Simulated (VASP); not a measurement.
# AlReGe (I4mm) in VASP: notebook, part 2 of 2

VASP 6.6.1. Earlier steps stand in the parts before.

### 3 Relaxation of cell and atoms, PBEsol

This run uses another cell than the first one, of 14.22 Å³/atom.

INCAR

```
ALGO = Normal ; EDIFF = 1E-6
EDIFFG = -0.005 ; ENCUT = 600
GGA = PS ; IBRION = 2
ISIF = 3 ; ISMEAR = 0
LASPH = True ; LCHARG = False
LREAL = False ; LWAVE = False
NELM = 100 ; NSW = 100
PREC = Accurate ; SIGMA = 0.01
```

KPOINTS

```
k-points
0
Gamma
  16 16 16
```

POSCAR

```
AlReGe
1.0
   -1.6207309800      1.6207309800      4.0610418800
    1.6207309800     -1.6207309800      4.0610418800
    1.6207309800      1.6207309800     -4.0610418800
Al Re Ge
1 1 1
Direct
    0.6647719400      0.6647719400      0.0000000000
    0.9970355100      0.9970355100      0.0000000000
    0.3381925500      0.3381925500      0.0000000000
```

Potentials or basis: VASP PAW PBE potentials, release 64 (Al, Re, Ge_d).

Started as:

```sh
$ cat potpaw_PBE.64/Al/POTCAR potpaw_PBE.64/Re/POTCAR potpaw_PBE.64/Ge_d/POTCAR > POTCAR
$ mpirun -np 1 vasp_std > vasp.out
```

Run time: 26 min. Hardware: 1 thread of Intel Xeon 6975P-C (Granite Rapids), shared host; peak memory 0.55 GiB.

It converged, with:

| Property | Result |
| --- | --- |
| Free energy | -23.2487 eV |
| Relaxed volume | 14.17 Å³/atom |
| Relaxed cell | a = 4.665 Å, b = 4.665 Å, c = 4.665 Å, α = 139.46°, β = 139.46°, γ = 58.67° |
| Space group after relaxing (to 0.1 Å) | I4mm (No. 107) |
| Energy gained by relaxing | 0.3 meV/atom |
| Ionic steps | 23 |
| Pressure after relaxing | 0.0 GPa |
| Largest force after relaxing | 0.003 eV/Å |
| Band gap on the k mesh | 0.10 eV (least direct gap 0.76 eV) |

Forces in eV/Å, atoms in the order of the input:
```
Al   0.000  0.000  0.000
Re   0.000  0.000 -0.003
Ge   0.000  0.000  0.003
```

Step by step:
```csv
step,energy change (eV),largest force (eV/Å),pressure (GPa),volume (Å³)
1,0.0000,0.0423,-0.78,42.67
2,0.0000,0.0068,0.86,42.25
3,-0.0009,0.0225,0.17,42.47
4,-0.0009,0.0210,0.24,42.46
5,-0.0009,0.0220,0.15,42.47
6,-0.0009,0.0250,-0.16,42.52
7,-0.0010,0.0144,-0.02,42.50
8,-0.0010,0.0150,-0.03,42.50
9,-0.0010,0.0178,-0.16,42.51
10,-0.0010,0.0137,0.02,42.50
11,-0.0010,0.0161,-0.09,42.51
12,-0.0010,0.0132,-0.05,42.51
13,-0.0010,0.0031,0.12,42.48
14,-0.0010,0.0063,-0.01,42.49
15,-0.0010,0.0051,0.01,42.49
16,-0.0010,0.0027,0.06,42.49
17,-0.0010,0.0086,-0.11,42.51
18,-0.0010,0.0058,0.03,42.50
19,-0.0010,0.0066,-0.03,42.50
20,-0.0010,0.0054,-0.05,42.50
21,-0.0010,0.0059,-0.03,42.50
22,-0.0010,0.0062,-0.01,42.50
23,-0.0010,0.0031,-0.04,42.50
```

Final structure:
```cif
data_structure
_symmetry_space_group_name_H-M 'P 1'
_symmetry_Int_Tables_number 1
_cell_length_a 4.6654
_cell_length_b 4.6654
_cell_length_c 4.6654
_cell_angle_alpha 139.460
_cell_angle_beta 139.460
_cell_angle_gamma 58.675
_cell_volume 42.50
loop_
_atom_site_label
_atom_site_type_symbol
_atom_site_fract_x
_atom_site_fract_y
_atom_site_fract_z
_atom_site_occupancy
Al1 Al 0.66499 0.66499 0.00000 1
Re1 Re 0.99687 0.99687 0.00000 1
Ge1 Ge 0.33814 0.33814 0.00000 1
```

Levels at points of the mesh, in eV from the valence-band top:
```
           k point  band 8  band 9  band 10  band 11  band 12  band 13  band 14  band 15  band 16
(0.00, 0.00, 0.00)   -3.53   -2.89    -2.34    -2.34    -0.05     3.09     4.00     4.00     4.50
(0.50, 0.00, 0.00)   -5.02   -4.01    -2.64    -2.59    -0.69     1.59     3.27     4.54     5.24
(0.50, 0.50, 0.00)   -5.14   -4.68    -3.07    -3.04    -1.11     1.65     2.37     3.41     3.57
(0.50, 0.50, 0.50)   -3.77   -2.26    -1.08    -1.08     0.00     0.76     0.76     5.41     5.87
```

Caveat: the PAW data sets were made with another functional, which shifts forces and pressure a little; spin-orbit coupling is left out, which moves the levels of the heavy elements.

### 4 Single point, PBEsol

This run uses another cell than the first one, of 14.22 Å³/atom.

INCAR

```
SYSTEM = AlReGe
PREC = Accurate
ENCUT = 520
EDIFF = 1E-6
ISMEAR = 0
SIGMA = 0.1
LREAL = .False.
LASPH = .True.
NELM = 100
ALGO = Normal
ISIF = 2
LWAVE = .False.
LCHARG = .False.
GGA = PS
NBANDS = 19
```

KPOINTS

```
regular mesh
0
Gamma
  8 8 8
  0 0 0
```

POSCAR is that of step 3.

Potentials or basis: VASP PAW PBE potentials, release 64 (Al, Re, Ge_d).

Started as:

```sh
$ cat potpaw_PBE.64/Al/POTCAR potpaw_PBE.64/Re/POTCAR potpaw_PBE.64/Ge_d/POTCAR > POTCAR
$ mpirun -np 1 vasp_std > vasp.out
```

OUTCAR:

```text
SYSTEM = AlReGe
   PREC = Accurate
   ENCUT = 520
   EDIFF = 1E-6
   ISMEAR = 0
   LREAL = .False.
   LASPH = .True.
   NELM = 100
   ISIF = 2
   GGA = PS

 ion  position               nearest neighbor table
   1  0.665  0.665  0.000-   3 2.65   2 2.67   2 2.67   2 2.67   2 2.67   3 2.69   3 2.69   3 2.69
                             3 2.69   2 2.70
   2  0.997  0.997  0.000-   3 2.63   3 2.63   3 2.63   3 2.63   1 2.67   1 2.67   1 2.67   1 2.67
                             1 2.70   3 2.77
   3  0.338  0.338  0.000-   2 2.63   2 2.63   2 2.63   2 2.63   1 2.65   1 2.69   1 2.69   1 2.69
                             1 2.69   2 2.77

  LATTYP: Found a body centered tetragonal cell.
 ALAT       =     3.2414619600
 C/A-ratio  =     2.5056853544

  Lattice vectors:

 A1 = (  -1.6207309800,   1.6207309800,   4.0610418800)
 A2 = (   1.6207309800,  -1.6207309800,   4.0610418800)
 A3 = (   1.6207309800,   1.6207309800,  -4.0610418800)

Analysis of symmetry for initial positions (statically):
=====================================================================
 Subroutine PRICEL returns:
 Original cell was already a primitive cell.

 Routine SETGRP: Setting up the symmetry group for a
 body centered tetragonal supercell.
[... 170 lines left out ...]

 val. band max:        9.1257712842   @ k =   0.5000   0.5000   0.5000
 cond. band min:       9.3203505347   @ k =  -0.3750   0.3750   0.3750
 fundamental gap:      0.1945792504
 Fermi energy:         9.2250930744

 k-point     1 :       0.0000    0.0000    0.0000
  band No.  band energies     occupation
      1     -15.5388      2.00000
      2     -15.5146      2.00000
      3     -15.5081      2.00000
      4     -15.5019      2.00000
      5     -15.5019      2.00000
      6      -4.1409      2.00000
[... 505 lines left out ...]
      6      -0.4584      2.00000
[... 11 lines left out ...]
     18      16.5838      0.00000
     19      17.8129      0.00000

 [... further k-points ...]

------------------------ aborting loop because EDIFF is reached ----------------------------------------

  FORCE on cell =-STRESS in cart. coord.  units (eV):
  Direction    XX          YY          ZZ          XY          YZ          ZX
  --------------------------------------------------------------------------------------
  -------------------------------------------------------------------------------------
  Total       -0.3312813     -0.3312813      0.0253049      0.0000000      0.0000000      0.0000000
  in kB      -12.4390785    -12.4390785      0.9501562      0.0000000      0.0000000      0.0000000
  external PRESSURE =      -7.9760002 kB  Pullay stress =       0.0000000 kB

 VOLUME and BASIS-vectors are now :
 -----------------------------------------------------------------------------
  energy-cutoff  :      520.00
  volume of cell :       42.67
      direct lattice vectors                 reciprocal lattice vectors
    -1.620730980  1.620730980  4.061041880     0.000000000  0.308502772  0.123121114
     1.620730980 -1.620730980  4.061041880     0.308502772  0.000000000  0.123121114
     1.620730980  1.620730980 -4.061041880     0.308502772  0.308502772  0.000000000

 POSITION                                       TOTAL-FORCE (eV/Angst)
 -----------------------------------------------------------------------------------
      0.00000      0.00000      5.39933        -0.000000     -0.000000      0.042543
      0.00000      0.00000      8.09801        -0.000000     -0.000000     -0.014991
      0.00000      0.00000      2.74683         0.000000      0.000000     -0.027552
 -----------------------------------------------------------------------------------
    total drift:                                0.000001      0.000001      0.000224

  FREE ENERGIE OF THE ION-ELECTRON SYSTEM (eV)
  ---------------------------------------------------
  free  energy   TOTEN  =       -23.2461156285 eV

  energy  without entropy=      -23.2457347256  energy(sigma->0) =      -23.24592518
```

Run time: 30 s. Hardware: 1 thread of Intel Xeon 6975P-C (Granite Rapids), shared host; peak memory 0.23 GiB.

What came out:

| Property | Result |
| --- | --- |
| Free energy | -23.2461 eV |
| Pressure | -0.8 GPa |
| Largest force | 0.043 eV/Å |
| Band gap on the k mesh | 0.19 eV (least direct gap 0.75 eV) |

Forces on the atoms (eV/Å):
```
Al   0.000  0.000  0.043
Re   0.000  0.000 -0.015
Ge   0.000  0.000 -0.028
```

Caveat: the PAW data sets were made with another functional, which shifts forces and pressure a little; spin-orbit coupling is left out, which moves the levels of the heavy elements. A k mesh can miss the band edges.

### 5 Overview

| task | cell | k mesh | cutoff (eV) | smearing | gap on the mesh (eV) | pressure (GPa) | largest force (eV/Å) |
| --- | --- | --- | --- | --- | --- | --- | --- |
| single point | a = 4.663 Å, angles 139.5, 139.5, 58.7°, 3 atoms, atomic positions A | 16 × 16 × 16 | 520 | gaussian 0.01 eV | 0.10 | 0.3 | 0.02 |
| relaxation of cell and atoms | relaxed from a = 4.663 Å, angles 139.3, 139.3, 58.9°, 3 atoms, atomic positions B | 16 × 16 × 16 | 600 | gaussian 0.01 eV | 0.10 | 0.0 | - |
| single point | a = 4.663 Å, angles 139.3, 139.3, 58.9°, 3 atoms, atomic positions B | 8 × 8 × 8 | 520 | gaussian 0.1 eV | 0.19 | -0.8 | 0.04 |

Alike in all rows: level PBEsol; potentials or basis VASP PAW PBE potentials, release 64 (Al, Re, Ge_d); no spin polarisation.

Caveats: the PAW data sets were made with another functional, which shifts forces and pressure a little; spin-orbit coupling is left out, which moves the levels of the heavy elements.

Total energies depend on the potentials used, so only differences within one code and one set of settings carry meaning.
